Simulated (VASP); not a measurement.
# Cu2O (Cuprite) with PBEsol: from relaxation to properties

How well does PBEsol reproduce what experiment finds for Cu2O (Cuprite)? The cell is relaxed first, and properties follow on it. The steps: full relaxation (PBEsol), second relaxation, density, ELF and potential (PBEsol), bands along the symmetry lines (PBEsol), total and projected DOS (PBEsol), zone-centre phonons (PBEsol), optical spectrum (PBEsol), field gradients at the nuclei (PBEsol), core levels (PBEsol), band structure (HSE06) and bands along the symmetry lines (TB-mBJ). The start is a cell from a database of measured crystal structures.

Calculated with VASP 6.6.1; PBEsol; plane waves and PAW (Cu, O), in the first sound run; inputs show where later runs differ.

**Measured values to reproduce.**

For Cu2O, cuprite, simple cubic (powder, 293 K), “Phonons, Nature of Bonding and Their Relation to Anomalous Thermal Expansion Behavior of M2O (M=Au, Ag, Cu)” (2013, arxiv:1311.4701) quotes earlier work: lattice constant a (cubic lattice parameter) 4.268 Å [room-temperature value, includes thermal expansion effects].

For Cu2O, cuprite (literature value for bulk), “Importance of surface oxygen vacancies for ultrafast hot carrier relaxation and transport in Cu2O” (2021, arxiv:2103.03167) quotes earlier work: band gap (direct band gap, experimental column) 2.17 eV.

Most raw output is cut from this account.

### Step 1. Set-up

Before any relaxation, the start is as follows. It takes space group Pn-3m (No. 224, cubic). The conventional cell has a = 4.269 Å, b = 4.269 Å, c = 4.269 Å, α = 90.00°, β = 90.00°, γ = 90.00°. Nearest to Cu lie 2 O at 1.85 Å. O has 4 Cu at 1.85 Å nearest. Farther neighbours and most contacts between anions are not listed.

Structure file:

```cif
data_structure
_symmetry_space_group_name_H-M 'P 1'
_symmetry_Int_Tables_number 1
_cell_length_a 4.2685
_cell_length_b 4.2685
_cell_length_c 4.2685
_cell_angle_alpha 90.000
_cell_angle_beta 90.000
_cell_angle_gamma 90.000
_cell_volume 77.77
loop_
_atom_site_label
_atom_site_type_symbol
_atom_site_fract_x
_atom_site_fract_y
_atom_site_fract_z
_atom_site_occupancy
Cu1 Cu 0.25000 0.25000 0.25000 1
Cu2 Cu 0.25000 0.75000 0.75000 1
Cu3 Cu 0.75000 0.75000 0.25000 1
Cu4 Cu 0.75000 0.25000 0.75000 1
O5 O 0.00000 0.00000 0.00000 1
O6 O 0.50000 0.50000 0.50000 1
```

### Step 2. Full relaxation (PBEsol)

The start need not lie at this functional's minimum. ISIF = 3 frees volume, shape and positions, and EDIFFG sets the threshold on forces and stress at which the search stops. PBEsol restores the gradient expansion of exchange and is tuned for the cells of solids.

INCAR reads:

```
SYSTEM = Cu2O
PREC = Accurate
ENCUT = 520
EDIFF = 1E-06
NELM = 100
ISMEAR = 0
SIGMA = 0.05
LREAL = .FALSE.
ALGO = Normal
GGA = PS
NBANDS = 34
LASPH = .TRUE.
LORBIT = 11
LWAVE = .FALSE.
LCHARG = .FALSE.
KPAR = 4
IBRION = 2
NSW = 60
ISIF = 3
EDIFFG = -0.01
```

POSCAR reads:

```
Cu2O
1.0
    4.2685000000      0.0000000000      0.0000000000
    0.0000000000      4.2685000000      0.0000000000
    0.0000000000      0.0000000000      4.2685000000
Cu O
4 2
Direct
    0.2500000000      0.2500000000      0.2500000000
    0.2500000000      0.7500000000      0.7500000000
    0.7500000000      0.7500000000      0.2500000000
    0.7500000000      0.2500000000      0.7500000000
    0.0000000000      0.0000000000      0.0000000000
    0.5000000000      0.5000000000      0.5000000000
```

KPOINTS reads:

```
Automatic mesh
0
Gamma
5 5 5
0 0 0
```

PAW data sets: Cu and O (PBE family, release 64).

The run is started by

```console
mpirun -np 4 vasp_std
```

Elapsed: 13 s, on 4 MPI ranks of Intel Xeon 6975P-C (Granite Rapids), shared host; peak memory 0.73 GiB.

The gap is read on the k-mesh alone, so it is an upper bound where the band edges lie off the mesh. The PAW data sets were made with PBE, which is usual practice but a small mismatch for other functionals. The run keeps the 48 symmetry operations of its start, so it cannot find a distortion of lower symmetry.

Relaxation path:

| step | energy less that of the first step (eV) | largest force (eV/Å) | pressure (GPa) | volume (Å³) |
| --- | --- | --- | --- | --- |
| 1 | 0.0000 | 0.0000 | -3.17 | 77.77 |
| 2 | -0.0149 | 0.0000 | 1.56 | 74.92 |
| 3 | -0.0194 | 0.0000 | -0.04 | 75.84 |

| conventional cell, symmetrised | before | after | change |
| --- | --- | --- | --- |
| a (Å) | 4.269 | 4.233 | -0.8 % |
| b (Å) | 4.269 | 4.233 | -0.8 % |
| c (Å) | 4.269 | 4.233 | -0.8 % |
| volume (Å³/atom) | 12.96 | 12.64 | -2.5 % |

Final coordinates:

```xyz
6
Lattice="4.2328 0.0000 0.0000 0.0000 4.2328 0.0000 0.0000 0.0000 4.2328" Properties=species:S:1:pos:R:3 pbc="T T T"
Cu    1.0582    1.0582    1.0582
Cu    1.0582    3.1746    3.1746
Cu    3.1746    3.1746    1.0582
Cu    3.1746    1.0582    3.1746
O     0.0000    0.0000    0.0000
O     2.1164    2.1164    2.1164
```

A gap read on the k-mesh alone can miss the band edges.

Numbers from this step:

| Quantity | Value |
| --- | --- |
| electrons | 56 |
| bands | 34 |
| irreducible k-points | 10 |
| symmetry operations | 48 |
| free energy (TOTEN) | -29.97 eV |
| Fermi energy | 5.044 eV |
| pressure | -0.04497 GPa |
| metallic | no |
| valence top at k | 0, 0, 0 |
| conduction bottom at k | 0, 0, 0 |
| least direct gap at k | 0, 0, 0 |
| SCF cycles over all ionic steps | 34 |
| gap on the k-mesh | 0.5489 eV |
| least direct gap on the k-mesh | 0.5489 eV |

It ends with forces that vanish by symmetry and a pressure of -0.04 GPa. The volume lies -2.5 % from that of the database's start, which holds the thermal and zero-point expansion of its experiment.

### Step 3. Second relaxation

A relaxation keeps the plane waves of the cell it began with, so it is repeated from the new cell, on a basis made for it.

INCAR is that of step 2.

POSCAR: that of step 2 with these lines changed.

```diff
@@ -2,5 +2,5 @@
 1.0
-    4.2685000000      0.0000000000      0.0000000000
-    0.0000000000      4.2685000000      0.0000000000
-    0.0000000000      0.0000000000      4.2685000000
+    4.2328119204      0.0000000000      0.0000000000
+    0.0000000000      4.2328119204      0.0000000000
+    0.0000000000      0.0000000000      4.2328119204
 Cu O
```

KPOINTS is that of step 2.

The run is started by

```console
mpirun -np 4 vasp_std
```

Elapsed: 6.8 s, on 4 MPI ranks; peak memory 0.71 GiB; 18 s of CPU time.

Little changed from the start: no atom moved by 0.005 Å and no cell edge by 0.1 %.

This step gave:

```yaml
free_energy_toten: -29.96 eV
fermi_energy: 5.045 eV
pressure: -0.07354 GPa
scf_cycles_over_all_ionic_steps: 15
gap_on_the_k_mesh: 0.5491 eV
least_direct_gap_on_the_k_mesh: 0.5491 eV
```

It ends with forces that vanish by symmetry and a pressure of -0.07 GPa. The volume moved by under 0.01 %: the run met its threshold at the first step.

### Step 4. Density, ELF and potential (PBEsol)

A single point on the relaxed cell gives a clean self-consistent state, with density, ELF and potential written out.

INCAR: that of step 3 with these lines changed.

```diff
@@ -14,7 +14,5 @@
 LWAVE = .FALSE.
-LCHARG = .FALSE.
-KPAR = 4
-IBRION = 2
-NSW = 60
-ISIF = 3
-EDIFFG = -0.01
+LCHARG = .TRUE.
+ISIF = 2
+LELF = .TRUE.
+LVHAR = .TRUE.
```

POSCAR is that of step 3.

KPOINTS is that of step 3.

The run is started by

```console
mpirun -np 4 vasp_std
```

Wall time 6.2 s (4 MPI ranks); peak memory 0.49 GiB; 16 s of CPU time.

Numbers from this step:

```yaml
scf_cycles: 15
bands: 36
fermi_energy: 5.090 eV
pressure: -0.07746 GPa
```

Valence electrons inside each PAW sphere by angular momentum. Sphere charges, by row:

| atom | s (e) | p (e) | d (e) | tot (e) |
| --- | --- | --- | --- | --- |
| Cu1 | 0.435 | 0.344 | 9.224 | 10 |
| Cu2 | 0.435 | 0.344 | 9.224 | 10 |
| Cu3 | 0.435 | 0.344 | 9.224 | 10 |
| Cu4 | 0.435 | 0.344 | 9.224 | 10 |
| O5 | 1.539 | 3.478 | 0 | 5.016 |
| O6 | 1.539 | 3.478 | 0 | 5.016 |

Valence density in the ac plane at fractional y = 0.250, with atoms of Cu within 0.2 Å of it. It is the smooth field of the valence electrons, not physical close to the nuclei.

Ten steps, logarithmic in the rise over the least value, from '0' (0 e/Å³) to '9' (14 e/Å³), each cell a mean:
```
21100001234322
11000001367752
10000002589973
10000002589974
10000012478863
00000112245532
00111122222211
12343222110000
13677521100000
25899731000000
25899741000000
24788631000001
22455320000011
22222110011112
```
Columns run along a (4.2 Å), rows up along c (4.2 Å). Atoms in or near the plane, at fractional coordinates: Cu at (0.25, 0.25), Cu at (0.75, 0.75).

ELF in the ac plane at fractional y = 0.250, with atoms of Cu within 0.2 Å of it. It is the smooth field of the valence electrons, not physical close to the nuclei.

Values, 14 rows by 14 columns, each cell a mean:
```
0.28 0.24 0.15 0.11 0.12 0.13 0.14 0.17 0.20 0.20 0.18 0.16 0.15 0.21
0.18 0.16 0.10 0.07 0.07 0.09 0.13 0.18 0.20 0.13 0.07 0.07 0.13 0.15
0.13 0.11 0.06 0.04 0.04 0.07 0.12 0.18 0.16 0.04 0.01 0.01 0.07 0.16
0.15 0.10 0.05 0.04 0.04 0.07 0.11 0.15 0.14 0.02 0.01 0.01 0.07 0.18
0.16 0.11 0.07 0.05 0.06 0.10 0.15 0.15 0.15 0.06 0.02 0.04 0.13 0.20
0.16 0.13 0.11 0.10 0.11 0.16 0.24 0.23 0.17 0.15 0.14 0.16 0.20 0.20
0.15 0.16 0.16 0.15 0.13 0.18 0.28 0.32 0.23 0.15 0.15 0.18 0.18 0.17
0.17 0.20 0.20 0.18 0.16 0.15 0.21 0.28 0.24 0.15 0.11 0.12 0.13 0.14
0.18 0.20 0.13 0.07 0.07 0.13 0.15 0.18 0.16 0.10 0.07 0.07 0.09 0.13
0.18 0.16 0.04 0.01 0.01 0.07 0.16 0.13 0.11 0.06 0.04 0.04 0.07 0.12
0.15 0.14 0.02 0.01 0.01 0.07 0.18 0.15 0.10 0.05 0.04 0.04 0.07 0.11
0.15 0.15 0.06 0.02 0.04 0.13 0.20 0.16 0.11 0.07 0.05 0.06 0.10 0.15
0.23 0.17 0.15 0.14 0.16 0.20 0.20 0.16 0.13 0.11 0.10 0.11 0.16 0.24
0.32 0.23 0.15 0.15 0.18 0.18 0.17 0.15 0.16 0.16 0.15 0.13 0.18 0.28
```
Columns run along a (4.2 Å), rows up along c (4.2 Å). Atoms in or near the plane, at fractional coordinates: Cu at (0.25, 0.25), Cu at (0.75, 0.75).

Electrostatic potential energy in the ac plane at fractional y = 0.250, with atoms of Cu within 0.2 Å of it. With pseudopotentials it is smooth inside the atoms' cores, unlike the true potential.

Values in eV, 14 rows by 14 columns, each cell a mean:
```
  1   2   2   2   2   2   2   1  -2 -11 -18 -16  -8  -1
  1   2   3   3   3   3   2  -1 -12 -28 -36 -35 -23  -8
  0   2   3   3   3   3   2  -4 -22 -40 -47 -47 -35 -16
  0   2   3   3   3   3   2  -5 -24 -42 -48 -47 -36 -18
  1   2   3   3   3   3   2  -2 -18 -35 -42 -40 -28 -11
  1   2   2   2   2   2   2   0  -5 -18 -24 -22 -12  -2
  2   1   1   0   0   1   1   1   0  -2  -5  -4  -1   1
  1  -2 -11 -18 -16  -8  -1   1   2   2   2   2   2   2
 -1 -12 -28 -36 -35 -23  -8   1   2   3   3   3   3   2
 -4 -22 -40 -47 -47 -35 -16   0   2   3   3   3   3   2
 -5 -24 -42 -48 -47 -36 -18   0   2   3   3   3   3   2
 -2 -18 -35 -42 -40 -28 -11   1   2   3   3   3   3   2
  0  -5 -18 -24 -22 -12  -2   1   2   2   2   2   2   2
  1   0  -2  -5  -4  -1   1   2   1   1   0   0   1   1
```
Columns run along a (4.2 Å; values clipped at the 3rd and 97th percentile), rows up along c (4.2 Å). Atoms in or near the plane, at fractional coordinates: Cu at (0.25, 0.25), Cu at (0.75, 0.75).

In this run the pressure is -0.08 GPa, small enough to go on.

### Step 5. Bands along the symmetry lines (PBEsol)

The mesh alone shows little of the dispersion and can miss band extrema, so KPOINTS_OPT adds a path through the symmetry points after the self-consistent cycle.

INCAR reads:

```
SYSTEM = Cu2O
PREC = Accurate
ENCUT = 520
EDIFF = 1E-06
NELM = 100
ISMEAR = 0
SIGMA = 0.05
LREAL = .FALSE.
ALGO = Normal
GGA = PS
NBANDS = 44
LASPH = .TRUE.
LORBIT = 11
LWAVE = .FALSE.
LCHARG = .FALSE.
KPAR = 4
```

POSCAR is that of step 4.

KPOINTS is that of step 4.

KPOINTS_OPT reads:

```
Line mode
16
Line-mode
Reciprocal
  0.00000000   0.00000000   0.00000000 GAMMA
  0.00000000   0.50000000   0.00000000 X

  0.00000000   0.50000000   0.00000000 X
  0.50000000   0.50000000   0.00000000 M

  0.50000000   0.50000000   0.00000000 M
  0.00000000   0.00000000   0.00000000 GAMMA

  0.00000000   0.00000000   0.00000000 GAMMA
  0.50000000   0.50000000   0.50000000 R

  0.50000000   0.50000000   0.50000000 R
  0.00000000   0.50000000   0.00000000 X

  0.50000000   0.50000000   0.00000000 M
  0.50000000   0.50000000   0.50000000 R
```

The run is started by

```console
mpirun -np 4 vasp_std
```

Elapsed: 23 s, on 4 MPI ranks; peak memory 0.79 GiB; 83 s of CPU time.

Numbers from this step:

| Quantity | Value |
| --- | --- |
| SCF cycles | 14 |
| bands | 44 |
| Fermi energy | 5.107 eV |
| pressure | 0.02270 GPa |
| least gap on mesh and path | 0.5487 eV |
| least direct gap on mesh and path | 0.5490 eV |

Electronic bands along the path, in eV, zero at the valence-band top; v1 is the highest filled band, c1 the lowest empty one:

| point | v4 | v3 | v2 | v1 | c1 | c2 | c3 | c4 |
| --- | --- | --- | --- | --- | --- | --- | --- | --- |
| Γ | -1.61 | 0.00 | 0.00 | 0.00 | 0.55 | 1.11 | 1.11 | 8.02 |
| 0.47 of the way | -1.62 | -1.33 | -0.14 | -0.14 | 1.02 | 1.95 | 2.50 | 7.18 |
| X | -1.23 | -1.23 | -0.41 | -0.41 | 2.28 | 2.28 | 4.18 | 4.18 |
| 0.47 of the way | -1.28 | -1.28 | -0.55 | -0.55 | 2.26 | 2.26 | 3.90 | 3.90 |
| M | -1.24 | -1.24 | -0.68 | -0.68 | 1.88 | 1.88 | 3.87 | 3.87 |
| 0.53 of the way | -1.56 | -1.25 | -0.57 | -0.26 | 1.39 | 2.46 | 3.04 | 5.63 |
| Γ | -1.61 | 0.00 | 0.00 | 0.00 | 0.55 | 1.11 | 1.11 | 8.02 |
| 0.53 of the way | -1.48 | -0.88 | -0.88 | -0.55 | 2.00 | 3.15 | 3.15 | 4.44 |
| R | -1.03 | -0.58 | -0.58 | -0.58 | 2.37 | 2.37 | 2.37 | 4.93 |
| 0.53 of the way | -1.36 | -1.14 | -0.69 | -0.58 | 2.32 | 2.84 | 3.10 | 4.46 |
| X | -1.23 | -1.23 | -0.41 | -0.41 | 2.28 | 2.28 | 4.18 | 4.18 |
| jump to M | -1.24 | -1.24 | -0.68 | -0.68 | 1.88 | 1.88 | 3.87 | 3.87 |
| 0.47 of the way | -1.01 | -1.01 | -0.88 | -0.62 | 1.68 | 3.34 | 3.34 | 3.36 |
| R | -1.03 | -0.58 | -0.58 | -0.58 | 2.37 | 2.37 | 2.37 | 4.93 |

Of the projections kept (Cu, O), the largest for each band there; the rest of the weight can lie on other orbitals:

| point | v4 | v3 | v2 | v1 | c1 | c2 | c3 | c4 |
| --- | --- | --- | --- | --- | --- | --- | --- | --- |
| Γ | Cu 1.00 | Cu 0.86 | Cu 0.86 | Cu 0.86 | Cu 0.87 | Cu 1.00 | Cu 1.00 | Cu 0.63 |
| X | Cu 0.83 | Cu 0.83 | Cu 0.87 | Cu 0.87 | Cu 0.64 | Cu 0.64 | Cu 1.00 | Cu 1.00 |
| M | Cu 0.84 | Cu 0.84 | Cu 0.87 | Cu 0.87 | Cu 0.88 | Cu 0.88 | Cu 0.51 | Cu 0.51 |
| Γ | Cu 1.00 | Cu 0.86 | Cu 0.86 | Cu 0.86 | Cu 0.87 | Cu 1.00 | Cu 1.00 | Cu 0.63 |
| R | Cu 0.97 | Cu 0.92 | Cu 0.92 | Cu 0.92 | Cu 0.54 | Cu 0.54 | Cu 0.54 | Cu 0.63 |
| X | Cu 0.83 | Cu 0.83 | Cu 0.87 | Cu 0.87 | Cu 0.64 | Cu 0.64 | Cu 1.00 | Cu 1.00 |

The path finds the gap of the mesh within 0.02 eV, so the mesh comes close to both band edges.

### Step 6. Total and projected DOS (PBEsol)

Here the states are counted by energy and projected on the atoms. The mesh is finer than in the run before.

INCAR: that of step 5 with these lines changed.

```diff
@@ -5,3 +5,3 @@
 NELM = 100
-ISMEAR = 0
+ISMEAR = -5
 SIGMA = 0.05
@@ -16 +16,2 @@
 KPAR = 4
+NEDOS = 2001
```

POSCAR is that of step 5.

KPOINTS reads:

```
Automatic mesh
0
Gamma
8 8 8
0 0 0
```

The run is started by

```console
mpirun -np 4 vasp_std
```

Wall time 13 s (4 MPI ranks); peak memory 0.91 GiB; 42 s of CPU time.

This step gave:

```
irreducible k-points           : 35
free energy (TOTEN)            : -29.97 eV
Fermi energy                   : 4.827 eV
pressure                       : -0.02907 GPa
gap on the k-mesh              : 0.5490 eV
least direct gap on the k-mesh : 0.5490 eV
```

The density of states has structure finer than the step of the table below, so its rows give means over 1 eV, whole bins alone (the curve runs from -12.0 to 7.38 eV). Peaks (eV: height): total -7.5: 15.4, -5.9: 12.7, -2.4: 34.2, -1.9: 35.4; Cu d -2.9: 9.18, -2.4: 31.4, -1.9: 33.8, -1.3: 8.63; O p -7.5: 6.67, -6.8: 2.23, -5.9: 6.49, -1.3: 1.29; Cu p -7.5: 0.308, -5.9: 1.54, -1.3: 0.304, 2.6: 0.614; Cu s -7.5: 1.81, -3.2: 0.398, -0.7: 1.03, 6.8: 0.368.

States under -12.0 eV and over 7.4 eV are left out. The density of states by energy, zero at the valence-band top; means over each step; values in states/eV/cell:

| energy (eV) | total | Cu d | O p | Cu p | Cu s |
| --- | --- | --- | --- | --- | --- |
| -9 | 0 | 0 | 0 | 0 | 0 |
| -8 | 0.583 | 0.118 | 0.251 | 0.0135 | 0.0717 |
| -7 | 5.47 | 1.22 | 2.45 | 0.155 | 0.546 |
| -6 | 5.43 | 0.857 | 2.75 | 0.578 | 0.0834 |
| -5 | 0.575 | 0.0770 | 0.306 | 0.0646 | 0.00965 |
| -4 | 1.27 | 0.701 | 0.0484 | 0.0255 | 0.135 |
| -3 | 8.02 | 6.55 | 0.0771 | 0.100 | 0.195 |
| -2 | 22.8 | 21.3 | 0.269 | 0.131 | 0.0805 |
| -1 | 6.35 | 4.86 | 0.640 | 0.115 | 0.331 |
| 0 | 1.43 | 1.02 | 0.178 | 0.0104 | 0.125 |
| 1 | 0.350 | 0.181 | 0.0325 | 0.00968 | 0.0266 |
| 2 | 2.40 | 0.700 | 0.298 | 0.270 | 0.181 |
| 3 | 2.73 | 0.557 | 0.497 | 0.481 | 0.0594 |
| 4 | 1.59 | 0.297 | 0.259 | 0.258 | 0.0893 |
| 5 | 1.45 | 0.244 | 0.166 | 0.193 | 0.201 |
| 6 | 1.71 | 0.210 | 0.111 | 0.257 | 0.298 |

The gap on this mesh is 0.55 eV. In the top eV of the valence band the largest shares in the PAW spheres are Cu d 73 %, O p 11 % and Cu s 8 %. The rest lies in smaller channels or between the spheres.

### Step 7. Zone-centre phonons (PBEsol)

Zone-centre modes test whether the atoms sit at a minimum within this cell. IBRION = 8 takes the force constants from linear response, which needs tightly converged orbitals.

INCAR reads:

```
SYSTEM = Cu2O
PREC = Accurate
ENCUT = 520
EDIFF = 1E-08
NELM = 100
ISMEAR = 0
SIGMA = 0.05
LREAL = .FALSE.
ALGO = Normal
GGA = PS
NBANDS = 34
LASPH = .TRUE.
LORBIT = 11
LWAVE = .FALSE.
LCHARG = .FALSE.
KPAR = 4
IBRION = 8
ISIF = 2
```

POSCAR is that of step 6.

KPOINTS reads:

```
Automatic mesh
0
Gamma
5 5 5
0 0 0
```

The run is started by

```console
mpirun -np 4 vasp_std
```

Run time: 43 s. Hardware: 4 MPI ranks; peak memory 1.3 GiB.

Energies printed during the response cycles are not total energies of the cell.

Numbers from this step:

| Property | Result |
| --- | --- |
| bands | 34 |
| irreducible k-points | 10 |
| pressure of the cell | -0.04384 GPa |
| largest force of the cell | 0 eV/Å |
| Fermi energy | 5.045 eV |

Transverse limit, no LO-TO splitting. The modes at Γ (shares of kinetic energy by element, %):

| mode | frequency (cm⁻¹) | symmetry | Cu % | O % |
| --- | --- | --- | --- | --- |
| 1 | -0.9 | acoustic | 89 | 11 |
| 2 | -0.9 | acoustic | 89 | 11 |
| 3 | -0.9 | acoustic | 89 | 11 |
| 4 | 70.5 | T2u | 100 | 0 |
| 5 | 70.5 | T2u | 100 | 0 |
| 6 | 70.5 | T2u | 100 | 0 |
| 7 | 85.5 | Eu | 100 | 0 |
| 8 | 85.5 | Eu | 100 | 0 |
| 9 | 145.9 | T1u | 88 | 12 |
| 10 | 145.9 | T1u | 88 | 12 |
| 11 | 145.9 | T1u | 88 | 12 |
| 12 | 361.8 | A2u | 100 | 0 |
| 13 | 532.1 | T2g | 0 | 100 |
| 14 | 532.1 | T2g | 0 | 100 |
| 15 | 532.1 | T2g | 0 | 100 |
| 16 | 652.7 | T1u | 24 | 76 |
| 17 | 652.7 | T1u | 24 | 76 |
| 18 | 652.7 | T1u | 24 | 76 |

Displacements in mode 4 (70.5 cm⁻¹), the largest set to 1:
```
Cu1 -0.76  0.77 -0.01
Cu2  0.76 -0.24  1.00
Cu3 -0.23  0.24  0.01
Cu4  0.23 -0.77 -1.00
O5   0.00  0.00  0.00
O6   0.00  0.00  0.00
```

Displacements in mode 15 (532.1 cm⁻¹), the largest set to 1:
```
Cu1  0.00  0.00  0.00
Cu2  0.00  0.00  0.00
Cu3  0.00  0.00  0.00
Cu4  0.00  0.00  0.00
O5   0.07 -0.08 -1.00
O6  -0.07  0.08  1.00
```

The three acoustic modes lie within 0.9 cm⁻¹ of zero, and all others are real. By the characters of their eigenvectors the optical modes sort into (cm⁻¹) Raman active: T2g 532; infrared active: T1u 146, T1u 653; silent: T2u 71, Eu 85, A2u 362. With a centre of inversion no mode is active in both.

(Part 1 of 2 ends here.)

[Lines on the potential files, build, host, timing and source positions are cut from VASP's logs without a mark.]

[Logs are printed without paths, hosts, clocks, repeated set-up lines and the standing remarks that a program may print on its own settings, such as how far it seeks lower states.]

[Hosts, paths, dates, database ids (printed as entryN), source tags and the programs' standing remarks are cut or masked in the printed files.]

[A measured line is paired with the nearest computed mode of its activity, which favours agreement.]

[In band tables of VASP the shares of atoms and orbitals are scaled to a sum of 1 inside the atoms' spheres.]
